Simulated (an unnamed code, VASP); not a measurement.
# Zn2SeS in two plane-wave programs, part 2 of 2

Wanted: the spread between two codes on one cell, functional and k mesh. Of the first pair: The structure shown is the start of the unnamed-code relaxation below; VASP solves that cell, so the two are compared at the walk's first step.

VASP 6.6.1 and the unnamed code.

So far: Set-up; the unnamed code: relaxation, PBE; VASP: single point, PBE, start cell, pair 1.

## (3) VASP: single point, PBE, start cell, pair 1 (continued)

Level of this step: PBE; plane waves and PAW (Se, Zn, S) (VASP).

Numbers of over 12 decimals in the logs are rounded to 6 here.

OUTCAR, selected parts (step 3):

```text
ion  position               nearest neighbor table
   1  0.000  0.000  0.272-   2 2.47   3 2.47   2 2.47   3 2.47
   2  0.000  0.500  0.321-   1 2.47   4 2.47   1 2.47   4 2.47   3 2.82   3 2.82   3 2.82   3 2.82

  LATTYP: Found a simple tetragonal cell.
 ALAT       =     3.9931280000
 C/A-ratio  =     7.4160470188

 Subroutine GETGRP returns: Found  8 space group operations
 (whereof  8 operations were pure point group operations)

The static configuration has the point symmetry C_4v.

 Found     10 irreducible k-points:

   k-points           NKPTS =     10   k-points in BZ     NKDIM =     10   number of bands    NBANDS=     24

   dimension x,y,z NGX =    28 NGY =   28 NGZ =  196
   dimension x,y,z NGXF=    56 NGYF=   56 NGZF=  392

   ENCUT  =  400.0 eV  29.40 Ry    5.42 a.u.   6.51  6.51 48.29*2*pi/ulx,y,z

   NELECT =      36.0000    total number of electrons

 k-points in reciprocal lattice and weights: Automatic mesh
   0.00000000  0.00000000  0.00000000       0.020
   0.14285714  0.00000000  0.00000000       0.082
   0.28571429  0.00000000  0.00000000       0.082
   0.42857143  0.00000000  0.00000000       0.082
   0.14285714  0.14285714  0.00000000       0.082
   0.28571429  0.14285714  0.00000000       0.163
   0.42857143  0.14285714  0.00000000       0.163
   0.28571429  0.28571429  0.00000000       0.082
   0.42857143  0.28571429  0.00000000       0.163
   0.42857143  0.42857143  0.00000000       0.082

 dipolmoment           0.000000      0.000000      0.056556 electrons x Angstroem

 average (electrostatic) potential at core
       1 -62.1752       2 -43.4286       3 -43.4286       4 -95.1804

 E-fermi :  -3.5306

 k-point     1 :       0.0000    0.0000    0.0000
  band No.  band energies     occupation
    ...
     14      -6.8321      2.00000
     15      -6.8321      2.00000
     16      -5.3042      2.00000
     17      -4.8429      2.00000
     18      -4.8429      2.00000
     19      -2.2183      0.00000
     20      -1.9989      0.00000
     21      -1.2895      0.00000
     22       0.8151      0.00000
     23       1.1262      0.00000
    ...

 k-point     2 :       0.1429    0.0000    0.0000
  band No.  band energies     occupation
    ...
     14      -7.5920      2.00000
     15      -6.6639      2.00000
     16      -5.3156      2.00000
     17      -5.2736      2.00000
     18      -4.8699      2.00000
     19      -1.8721      0.00000
     20      -1.5626      0.00000
     21      -0.5419      0.00000
     22       0.7467      0.00000
     23       1.3131      0.00000
    ...

 k-point     3 :       0.2857    0.0000    0.0000
  band No.  band energies     occupation
    ...
     14      -8.7025      2.00000
     15      -6.2351      2.00000
     16      -5.8787      2.00000
     17      -5.3846      2.00000
     18      -4.9846      2.00000
     19      -1.6854      0.00000
     20      -1.1085      0.00000
     21       0.4509      0.00000
     22       1.4556      0.00000
     23       1.7517      0.00000
    ...

  Total        0.6257440      0.6257440     -0.2024657      0.0000000      0.0000000     -0.0000000
  in kB        2.1232204      2.1232204     -0.6869891      0.0000000      0.0000000     -0.0000000
  external PRESSURE =       1.1864839 kB  Pullay stress =       0.0000000 kB

  energy-cutoff  :      400.00
  volume of cell :      472.18
      direct lattice vectors                 reciprocal lattice vectors
     3.993128000  0.000000000  0.000000000     0.250430239  0.000000000  0.000000000
     0.000000000  3.993128000  0.000000000     0.000000000  0.250430239  0.000000000
     0.000000000  0.000000000 29.613225000     0.000000000  0.000000000  0.033768696

 POSITION                                       TOTAL-FORCE (eV/Angst)
 -----------------------------------------------------------------------------------
      0.00000      0.00000      8.04170         0.000000      0.000000     -0.741868
      0.00000      1.99656      9.49501        -0.000000      0.000000      0.764983
      1.99656      0.00000      9.49501         0.000000      0.000000      0.764983
      1.99656      1.99656     10.94831         0.000000     -0.000000     -0.788099
 -----------------------------------------------------------------------------------
    total drift:                                0.000000      0.000000     -0.001386

  FREE ENERGIE OF THE ION-ELECTRON SYSTEM (eV)
  ---------------------------------------------------
  free  energy   TOTEN  =       -11.9960768561 eV

  energy  without entropy=      -11.9960768561  energy(sigma->0) =      -11.99607686

 vacuum level on the upper side and lower side of the slab         1.728         1.087

 total charge
# of ion       s       p       d       tot
------------------------------------------
    1        1.465   2.371   0.034   3.871
    2        0.510   0.452   9.796  10.758
    3        0.510   0.452   9.796  10.758
    4        1.352   2.316   0.000   3.668
--------------------------------------------------
tot          3.837   5.591  19.627  29.055

[... 3 further parts left out ...]
```

## (4) Comparison

Known differences besides the potentials themselves: the unnamed code cuts the interaction across the vacuum, VASP repeats the sheet with a dipole correction (LDIPOL); the data sets hold 46 valence electrons in the unnamed code (on its default PAW (the set named soft_2) files) and 36 in VASP; the cutoff is 420 eV in the unnamed code and 400 eV in VASP. Total energies have different zeros and are not compared.

Forces (eV/Å; atoms numbered as in POSCAR):

```tsv
atom	unnamed code x, y, z	VASP x, y, z
Se1	0.000, 0.000, -0.687	0.000, 0.000, -0.742
Zn2	0.000, 0.000, 0.747	0.000, 0.000, 0.765
Zn3	0.000, 0.000, 0.747	0.000, 0.000, 0.765
S4	0.000, 0.000, -0.806	0.000, 0.000, -0.788
```

The forces differ by 18 meV/Å r.m.s., which is 4.1 % of the r.m.s. force of 0.442 eV/Å (both taken over all components). Where the cell holds vacuum, a pressure given here is an average over it and none of the material.

## (5) the unnamed code: relaxation, PBE

This run makes the geometry at which the two programs are then compared.

The structure compared here is the end of the unnamed-code relaxation.

This is the run of step 2 again, met here at its other cell.

## (6) VASP: single point, PBE, relaxed cell, pair 2

The same cell, functional, mesh and smearing now go to VASP, with its own data sets.

INCAR reads:

```
SYSTEM = Zn2SeS
PREC = Accurate
ENCUT = 400
EDIFF = 1E-06
NELM = 120
ISMEAR = -1
SIGMA = 0.05
LREAL = .FALSE.
ALGO = Normal
GGA = PE
NBANDS = 24
LORBIT = 11
LWAVE = .FALSE.
LCHARG = .FALSE.
ISIF = 2
LDIPOL = .TRUE.
IDIPOL = 3
DIPOL = 0.5 0.5 0.321
LVHAR = .TRUE.
LASPH = .TRUE.
GGA_COMPAT = .FALSE.
EFERMI = MIDGAP
NELMDL = -8
KPAR = 2
```

POSCAR reads:

```
Zn2SeS
1.0
    4.0456670151      0.0000000000      0.0000000000
    0.0000000000      4.0456670151      0.0000000000
    0.0000000000      0.0000000000     29.6132246298
Se Zn S
1 2 1
Direct
    0.0000000000      0.0000000000      0.2711989188
    0.0000000000      0.5000000000      0.3221115148
    0.5000000000      0.0000000000      0.3221115148
    0.5000000000      0.5000000000      0.3671139347
```

KPOINTS reads:

```
Automatic mesh
0
Gamma
7 7 1
0 0 0
```

The projector-augmented-wave data sets are Se, Zn and S (PBE family, release 64).

On the command line:

```console
$ mpirun -np 2 vasp_std
```

The log of the run:

```text
[... set-up lines as in an earlier step ...]
 entering main loop
       N       E                     dE             d eps       ncg     rms          rms(c)
DAV:   1     0.188049547199E+03    0.18805E+03   -0.11799E+04   528   0.915E+02
DAV:   2     0.115917533126E+02   -0.17646E+03   -0.17309E+03   608   0.226E+02
DAV:   3    -0.122335122802E+02   -0.23825E+02   -0.23687E+02   592   0.781E+01
DAV:   4    -0.128948061880E+02   -0.66129E+00   -0.66031E+00   576   0.146E+01
[...]
DAV:  22    -0.120734093394E+02   -0.41909E-05   -0.31679E-07   472   0.217E-03    0.624E-04
DAV:  23    -0.120734118790E+02   -0.25396E-05   -0.13717E-07   464   0.326E-03    0.761E-04
DAV:  24    -0.120734125206E+02   -0.64158E-06   -0.32786E-08   480   0.802E-04
   1 F= -.12073413E+02 E0= -.12073413E+02  d E =-.942869E-11
```

Parts of OUTCAR (step 6):

```text
  Total       -0.0341315     -0.0341315     -0.0881870      0.0000000      0.0000000     -0.0000000
  in kB       -0.1128235     -0.1128235     -0.2915073      0.0000000      0.0000000     -0.0000000
  external PRESSURE =      -0.1723847 kB  Pullay stress =       0.0000000 kB

 POSITION                                       TOTAL-FORCE (eV/Angst)
 -----------------------------------------------------------------------------------
      0.00000      0.00000      8.03107        -0.000000     -0.000000     -0.020830
      0.00000      2.02283      9.53876         0.000000     -0.000000      0.004630
      2.02283      0.00000      9.53876        -0.000000     -0.000000      0.004630
      2.02283      2.02283     10.87143        -0.000000      0.000000      0.011571
 -----------------------------------------------------------------------------------
    total drift:                                0.000000      0.000000     -0.001292

  FREE ENERGIE OF THE ION-ELECTRON SYSTEM (eV)
  ---------------------------------------------------
  free  energy   TOTEN  =       -12.0734125206 eV

  energy  without entropy=      -12.0734125206  energy(sigma->0) =      -12.07341252

[... 1 part as in an earlier step ...]

[... 2 further parts left out ...]
[key lines of the parts left out:]
E-fermi :  -3.6719
```

## (7) Side by side

What differs besides the data sets and the points named for the pairs above, as far as they apply: the data sets hold 46 valence electrons in the unnamed code (on its default PAW (the set named soft_2) files) and 36 in VASP. Total energies have different zeros and are not compared.

The two programs side by side:

```tsv
quantity	unnamed code	VASP	difference
gap on the k mesh (eV)	2.421	2.416	+0.005
```

The largest component of a force difference here is 41 meV/Å. A gap on the mesh is an upper bound, since the band edges may lie between its points. Where the cell holds vacuum, a pressure given here is an average over it and none of the material.

## (8) Summary of results

```yaml
r_m_s_force_difference_single_point_pbe_start_cell_pair_1: 4.1 % of the r.m.s. force
r_m_s_force_difference_single_point_pbe_relaxed_cell_pair_2: 14 meV/Å
```

**Reading.** The r.m.s. force difference is 4.1 % of the r.m.s. force (single point, PBE, start cell, pair 1), beyond the 3 % picked in this series as the mark of a large difference. The data sets hold unlike numbers of valence electrons (46 in the unnamed code and 36 in VASP), so part of the differences may come from the potentials. What causes the difference of the single point, PBE, start cell, pair 1 pair stays open here. What causes the difference of the single point, PBE, relaxed cell, pair 2 pair stays open here. Such differences can come from data sets, numerical settings and the points named under the comparisons, not from the functional's error against experiment.

[Lines on the potential files, build, host, timing and source positions are cut from VASP's logs without a mark.]

[Logs are printed without paths, hosts, clocks, repeated set-up lines and the standing remarks that a program may print on its own settings, such as how far it seeks lower states.]

[Hosts, paths, dates, database ids (printed as entryN), source tags and the programs' standing remarks are cut or masked in the printed files.]

[VASP runs that did not converge can be left out without a line of their own.]
